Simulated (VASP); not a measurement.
# ScPd (Pm-3m) in VASP: notebook

ScPd is run at these levels: PBEsol; tasks: electric field gradients.

All numbers are computed with VASP 6.6.1; they aren't measurements. Logs are shortened: lines on timing, memory, paths and dates and some standing lists are left out, and cuts for length are marked.

## (1) The cell of the first run

The structure is cubic, space group Pm-3m (No. 221). The conventional cell has a = 3.283 Å, b = 3.283 Å, c = 3.283 Å, α = 90.00°, β = 90.00°, γ = 90.00°. Sc (site symmetry m-3m) has 8 Pd at 2.84 Å and 6 Sc at 3.28 Å within 3.7 Å. Within 3.7 Å of Pd (site symmetry m-3m) lie 8 Sc at 2.84 Å and 6 Pd at 3.28 Å.

## (2) Electric field gradients, PBEsol

INCAR

```
SYSTEM = ScPd
ALGO = Normal ; EDIFF = 1E-8
ENCUT = 400 ; GGA = PS
GGA_COMPAT = .False. ; ISIF = 2
ISMEAR = -1 ; LASPH = .True.
LCHARG = .False. ; LEFG = .True.
LREAL = .False. ; LWAVE = .False.
NBANDS = 18 ; NELM = 120
PREC = Accurate ; SIGMA = 0.05
```

KPOINTS

```
k-points
0
Gamma
  12 12 12
  0 0 0
```

POSCAR

```
ScPd
1.0
    3.2830000000      0.0000000000      0.0000000000
    0.0000000000      3.2830000000      0.0000000000
    0.0000000000      0.0000000000      3.2830000000
Sc Pd
1 1
Direct
    0.5000000000      0.5000000000      0.5000000000
    0.0000000000      0.0000000000      0.0000000000
```

Potentials or basis: VASP PAW PBE potentials, release 64 (Sc_sv, Pd).

The run is started by

```sh
cat potpaw_PBE.64/Sc_sv/POTCAR potpaw_PBE.64/Pd/POTCAR > POTCAR
mpirun -np 1 vasp_std > vasp.out
```

OUTCAR:

```text
SYSTEM = ScPd
   EDIFF = 1E-8
   ENCUT = 400
   GGA = PS
   ISIF = 2
   ISMEAR = -1
   LASPH = .True.
   LREAL = .False.
   NELM = 120
   PREC = Accurate

 ion  position               nearest neighbor table
   1  0.500  0.500  0.500-   2 2.84   2 2.84   2 2.84   2 2.84   2 2.84   2 2.84   2 2.84   2 2.84

   2  0.000  0.000  0.000-   1 2.84   1 2.84   1 2.84   1 2.84   1 2.84   1 2.84   1 2.84   1 2.84

  LATTYP: Found a simple cubic cell.
 ALAT       =     3.2830000000

  Lattice vectors:

 A1 = (   3.2830000000,   0.0000000000,   0.0000000000)
 A2 = (   0.0000000000,   3.2830000000,   0.0000000000)
 A3 = (   0.0000000000,   0.0000000000,   3.2830000000)

Analysis of symmetry for initial positions (statically):
=====================================================================
 Subroutine PRICEL returns:
 Original cell was already a primitive cell.

 Routine SETGRP: Setting up the symmetry group for a
 simple cubic supercell.

 Subroutine GETGRP returns: Found 48 space group operations
 (whereof 48 operations were pure point group operations)
 out of a pool of 48 trial point group operations.

The static configuration has the point symmetry O_h .

Analysis of symmetry for dynamics (positions and initial velocities):
=====================================================================
 Subroutine PRICEL returns:
 Original cell was already a primitive cell.

 Routine SETGRP: Setting up the symmetry group for a
 simple cubic supercell.

 Subroutine GETGRP returns: Found 48 space group operations
 (whereof 48 operations were pure point group operations)
 out of a pool of 48 trial point group operations.

The dynamic configuration has the point symmetry O_h .

 Subroutine INISYM returns: Found 48 space group operations
 (whereof 48 operations are pure point group operations),
 and found     1 'primitive' translations

----------------------------------------------------------------------------------------

                                     Primitive cell

  volume of cell :      35.3845

  direct lattice vectors                    reciprocal lattice vectors
     3.283000000  0.000000000  0.000000000     0.304599452  0.000000000  0.000000000
     0.000000000  3.283000000  0.000000000     0.000000000  0.304599452  0.000000000
     0.000000000  0.000000000  3.283000000     0.000000000  0.000000000  0.304599452

  length of vectors
     3.283000000  3.283000000  3.283000000     0.304599452  0.304599452  0.304599452

  position of ions in fractional coordinates (direct lattice)
     0.500000000  0.500000000  0.500000000
     0.000000000  0.000000000  0.000000000

  ion indices of the primitive-cell ions
   primitive index   ion index
                 1           1
                 2           2

----------------------------------------------------------------------------------------

 KPOINTS: k-points

Automatic generation of k-mesh.
 Grid dimensions read from file:
 generate k-points for:   12   12   12

 Generating k-lattice:

  Cartesian coordinates                     Fractional coordinates (reciprocal lattice)
     0.025383288  0.000000000  0.000000000     0.083333333  0.000000000  0.000000000
     0.000000000  0.025383288  0.000000000     0.000000000  0.083333333  0.000000000
     0.000000000  0.000000000  0.025383288     0.000000000  0.000000000  0.083333333

  Length of vectors
     0.025383288  0.025383288  0.025383288

  Shift w.r.t. Gamma in fractional coordinates (k-lattice)
     0.000000000  0.000000000  0.000000000

 Subroutine IBZKPT returns following result:
 ===========================================

 Found     84 irreducible k-points:

 Following reciprocal coordinates:
            Coordinates               Weight
  0.000000  0.000000  0.000000      1.000000
  0.083333  0.000000  0.000000      6.000000
  0.166667  0.000000  0.000000      6.000000
  0.250000  0.000000  0.000000      6.000000
  0.333333  0.000000  0.000000      6.000000
  0.416667  0.000000  0.000000      6.000000
[... 16 lines left out ...]
  0.333333  0.333333  0.000000     12.000000
  0.416667  0.333333  0.000000     24.000000
 [... further k-points ...]
   k-points           NKPTS =     84   k-points in BZ     NKDIM =     84   number of bands    NBANDS=     18
   number of dos      NEDOS =    301   number of ions     NIONS =      2
   total plane-waves  NPLWV =  13824
   dimension x,y,z NGX =    24 NGY =   24 NGZ =   24
   dimension x,y,z NGXF=    48 NGYF=   48 NGZF=   48
   ions per type =               1   1
   NGX,Y,Z   is equivalent  to a cutoff of  12.15, 12.15, 12.15 a.u.
   NGXF,Y,Z  is equivalent  to a cutoff of  24.31, 24.31, 24.31 a.u.
 SYSTEM =  ScPd
   PREC   = accura    normal or accurate (medium, high low for compatibility)
   ISTART =      0    job   : 0-new  1-cont  2-samecut
   ICHARG =      2    charge: 1-file 2-atom 10-const
   ISPIN  =      1    spin polarized calculation?
   LNONCOLLINEAR =      F non collinear calculations
   LSORBIT =      F    spin-orbit coupling
   LASPH  =      T    aspherical Exc in radial PAW
   ENCUT  =  400.0 eV  29.40 Ry    5.42 a.u.   5.35  5.35  5.35*2*pi/ulx,y,z
   NELM   =    120;   NELMIN=  2; NELMDL= -5     # of ELM steps
   EDIFF  = 0.1E-07   stopping-criterion for ELM
   LREAL  =      F    real-space projection
   EDIFFG = 0.1E-06   stopping-criterion for IOM
   NSW    =      0    number of steps for IOM
   IBRION =     -1    ionic relax: 0-MD 1-quasi-New 2-CG
   NFREE  =      0    steps in history (QN), initial steepest desc. (CG)
   ISIF   =      2    stress and relaxation
   ISYM   =      2    0-nonsym 1-usesym 2-fastsym
   POTIM  = 0.5000    time-step for ionic-motion
   TEBEG  =    0.0;   TEEND  =   0.0 temperature during run
   PSTRESS=    0.0 pullay stress
   NELECT =      21.0000    total number of electrons
   NUPDOWN=      -1.0000    fix difference up-down
   EMIN   =  10.00;   EMAX   =-10.00  energy-range for DOS
   EFERMI =   0.00;   METHOD = LEGACY
   ISMEAR =    -1;   SIGMA  =   0.05  broadening in eV -4-tet -1-fermi 0-gaus
   EFERMI_NEDOS =   21; number of points for ismear=-14 and -15
   IALGO  =     38    algorithm
   IMIX   =      4    mixing-type and parameters
     AMIX     =   0.40;   BMIX     =  1.00
     AMIX_MAG =   1.60;   BMIX_MAG =  1.00
  volume/ion in A,a.u.               =      17.69       119.39
  Fermi-wavevector in a.u.,A,eV,Ry     =   1.375763  2.599816 25.752082  1.892725
  Thomas-Fermi vector in A             =   2.501069
   LORBIT       =      0    0 simple, 1 ext, 2 COOP (PROOUT), +10 PAW based schemes
   GGA     = PS    functional components
   LHFCALC =     F    Hartree Fock is set to
   AEXX    =    0.0000 exact exchange contribution
   IVDW    =     0    specifies the selected vdW correction
   LEPSILON=     F    determine dielectric tensor
   LRPA    =     F    only Hartree local field effects (RPA)
 non-spin polarized calculation
  energy-cutoff  :      400.00
  volume of cell :       35.38
 maximum number of plane-waves:       660
 NGX is ok and might be reduce to    24
   NGX = 11   NGY = 11   NGZ = 11

 number of electron      21.0000005 magnetization

 Free energy of the ion-electron system (eV)
  ---------------------------------------------------
  ext. energy  EPLUGINS =         0.00000000
  ---------------------------------------------------
  free energy    TOTEN  =       -14.34946899 eV

  energy without entropy =      -14.33765269  energy(sigma->0) =      -14.34356084

 E-fermi :   7.2945     XC(G=0): -11.8644

 val. band max:        7.2681801125   @ k =   0.5000   0.5000   0.1667
 cond. band min:       7.3065007074   @ k =   0.5000   0.4167   0.2500
 fundamental gap:      0.0383205949
 Fermi energy:         7.2944828375

 k-point     1 :       0.0000    0.0000    0.0000
  band No.  band energies     occupation
      1     -42.3374      2.00000
      2     -20.9549      2.00000
      3     -20.9549      2.00000
      4     -20.9549      2.00000
      5       0.4917      2.00000
      6       2.6003      2.00000
[... 10 lines left out ...]
     17      14.8814      0.00000
     18      14.8814      0.00000

 k-point     2 :       0.0833    0.0000    0.0000
  band No.  band energies     occupation
      1     -42.3362      2.00000
      2     -20.9702      2.00000
      3     -20.9540      2.00000
      4     -20.9540      2.00000
      5       0.6121      2.00000
      6       2.6403      2.00000
[... 10 lines left out ...]
     17      15.2298      0.00000
     18      15.2298      0.00000

 k-point     3 :       0.1667    0.0000    0.0000
  band No.  band energies     occupation
      1     -42.3326      2.00000
      2     -21.0116      2.00000
      3     -20.9516      2.00000
      4     -20.9516      2.00000
      5       0.9619      2.00000
      6       2.7546      2.00000
[... 10 lines left out ...]
     17      16.1183      0.00000
     18      16.1183      0.00000

 k-point     4 :       0.2500    0.0000    0.0000
  band No.  band energies     occupation
      1     -42.3274      2.00000
      2     -21.0676      2.00000
      3     -20.9482      2.00000
      4     -20.9482      2.00000
      5       1.5006      2.00000
      6       2.9239      2.00000
[... 10 lines left out ...]
     17      17.3204      0.00000
     18      17.3204      0.00000

 k-point     5 :       0.3333    0.0000    0.0000
  band No.  band energies     occupation
      1     -42.3220      2.00000
      2     -21.1231      2.00000
      3     -20.9449      2.00000
      4     -20.9449      2.00000
      5       2.1314      2.00000
      6       3.1123      2.00000
[... 10 lines left out ...]
     17      18.7024      0.00000
     18      18.7024      0.00000

 k-point     6 :       0.4167    0.0000    0.0000
  band No.  band energies     occupation
      1     -42.3182      2.00000
      2     -21.1634      2.00000
      3     -20.9424      2.00000
      4     -20.9424      2.00000
      5       2.6477      2.00000
      6       3.2661      2.00000
[... 307 lines left out ...]
 k-point    21 :       0.4167    0.2500    0.0000
  band No.  band energies     occupation
      1     -42.3092      2.00000
      2     -21.1452      2.00000
      3     -21.0432      2.00000
      4     -20.9317      2.00000
      5       2.7408      2.00000
      6       3.0538      2.00000
[... 10 lines left out ...]
     17      16.1057      0.00000
     18      18.2795      0.00000

 k-point    22 :       0.5000    0.2500    0.0000
  band No.  band energies     occupation
      1     -42.3077      2.00000
      2     -21.1590      2.00000
      3     -21.0416      2.00000
      4     -20.9305      2.00000
      5       2.8570      2.00000
      6       2.9818      2.00000
[... 10 lines left out ...]
     17      16.7141      0.00000
     18      17.5637      0.00000

 k-point    23 :       0.3333    0.3333    0.0000
  band No.  band energies     occupation
      1     -42.3082      2.00000
      2     -21.1036      2.00000
      3     -21.0944      2.00000
      4     -20.9299      2.00000
      5       2.6034      2.00000
      6       2.9783      2.00000
[... 10 lines left out ...]
     17      14.9764      0.00000
     18      18.1428      0.00000

 k-point    24 :       0.4167    0.3333    0.0000
  band No.  band energies     occupation
      1     -42.3046      2.00000
      2     -21.1362      2.00000
      3     -21.0930      2.00000
      4     -20.9263      2.00000
      5       2.6611      2.00000
      6       2.8448      2.00000
[... 10 lines left out ...]
     17      15.2849      0.00000
     18      17.0672      0.00000

 [... further k-points ...]
[... 5 lines left out ...]
  --------------------------------------------------------------------------------------
  -------------------------------------------------------------------------------------
  Total       -0.3773341     -0.3773341     -0.3773341     -0.0000000     -0.0000000      0.0000000
  in kB      -17.0853539    -17.0853539    -17.0853539     -0.0000000     -0.0000000      0.0000000
  external PRESSURE =     -17.0853539 kB  Pullay stress =       0.0000000 kB

 VOLUME and BASIS-vectors are now :
 -----------------------------------------------------------------------------
  energy-cutoff  :      400.00
  volume of cell :       35.38
      direct lattice vectors                 reciprocal lattice vectors
     3.283000000  0.000000000  0.000000000     0.304599452  0.000000000  0.000000000
     0.000000000  3.283000000  0.000000000     0.000000000  0.304599452  0.000000000
     0.000000000  0.000000000  3.283000000     0.000000000  0.000000000  0.304599452

 POSITION                                       TOTAL-FORCE (eV/Angst)
 -----------------------------------------------------------------------------------
      1.64150      1.64150      1.64150         0.000000      0.000000      0.000000
      0.00000      0.00000      0.00000         0.000000      0.000000      0.000000
 -----------------------------------------------------------------------------------
    total drift:                                0.000000      0.000000     -0.000000

  FREE ENERGIE OF THE ION-ELECTRON SYSTEM (eV)
  ---------------------------------------------------
  free  energy   TOTEN  =       -14.3494689910 eV

  energy  without entropy=      -14.3376526864  energy(sigma->0) =      -14.34356084

 Electric field gradients (V/A^2)
---------------------------------------------------------------------
 ion       V_xx      V_yy      V_zz      V_xy      V_xz      V_yz
---------------------------------------------------------------------
   1      -0.000    -0.000    -0.000    -0.000    -0.000     0.000
   2      -0.000    -0.000     0.000     0.000    -0.000    -0.000
---------------------------------------------------------------------

 Electric field gradients after diagonalization (V/A^2)
 (convention: |V_zz| > |V_xx| > |V_yy|)
----------------------------------------------------------------------
 ion       V_xx      V_yy      V_zz     asymmetry (V_yy - V_xx)/ V_zz
----------------------------------------------------------------------
   1      -0.000    -0.000    -0.000      -0.171
   2      -0.000    -0.000     0.000       0.342
----------------------------------------------------------------------

           NMR quadrupolar parameters

 Cq : quadrupolar parameter    Cq=e*Q*V_zz/h
 eta: asymmetry parameters     (V_yy - V_xx)/ V_zz
 Q  : nuclear electric quadrupole moment in mb (millibarn)
----------------------------------------------------------------------
 ion       Cq(MHz)       eta       Q (mb)
----------------------------------------------------------------------
   1      -0.000      -0.171       1.000
   2       0.000       0.342       1.000
----------------------------------------------------------------------
```

It used 56 s of CPU time on 1 thread of AMD EPYC 7R13 Processor (Zen 3), on a shared host.

What came out:

```yaml
Free_energy: -14.3495 eV
Pressure: -1.7 GPa
Band_gap_on_the_k_mesh: zero (an odd number of electrons leaves a band half filled)
Largest_electric_field_gradient_by_atom: zero within the noise of the run
```

Caveat: the PAW data sets were made with another functional, which shifts forces and pressure a little.

[end of part 1 of 3]
